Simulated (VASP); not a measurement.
LaAs, 2 atoms in the cell. The structure is cubic, space group Fm-3m (No. 225). Conventional cell: a = 6.166 Å, b = 6.166 Å, c = 6.166 Å, α = 90.00°, β = 90.00°, γ = 90.00°. Around La (site symmetry m-3m) lie 6 As at 3.08 Å. As (site symmetry m-3m) is surrounded by 6 La at 3.08 Å.  The cell isn't the ideal one: volume scaled by 1.02, PAW files.

| Quantity | Value |
| --- | --- |
| Program | VASP 6.6.1 |
| Task | electric field gradients |
| Functional | PBE |
| Potentials or basis | VASP PAW PBE potentials, release 64 (La, As) |
| Cutoff | 520 eV |
| k mesh | 12 × 12 × 12 |
| Occupations | fermi-dirac, width 0.05 eV |
| Spin | no spin polarisation |
| Dipole correction | no |
| Further INCAR settings | ALGO = Fast; EDIFF = 1e-08; NBANDS = 15 |

Potentials or basis: VASP PAW PBE potentials, release 64 (La, As).

Command:

```sh
$ cat potpaw_PBE.64/La/POTCAR potpaw_PBE.64/As/POTCAR > POTCAR
$ mpirun -np 1 vasp_std > vasp.out
```

Hardware: 1 thread of Intel(R) Xeon(R) Platinum 8488C (Sapphire Rapids), with other jobs on the host.

Problem. How long does it take, and how much memory?

Solution. Run time: 5.7 min on 1 thread of Intel(R) Xeon(R) Platinum 8488C (Sapphire Rapids), on a shared host, peak memory 0.25 GiB. Counts: scf iterations 58, k points 72.
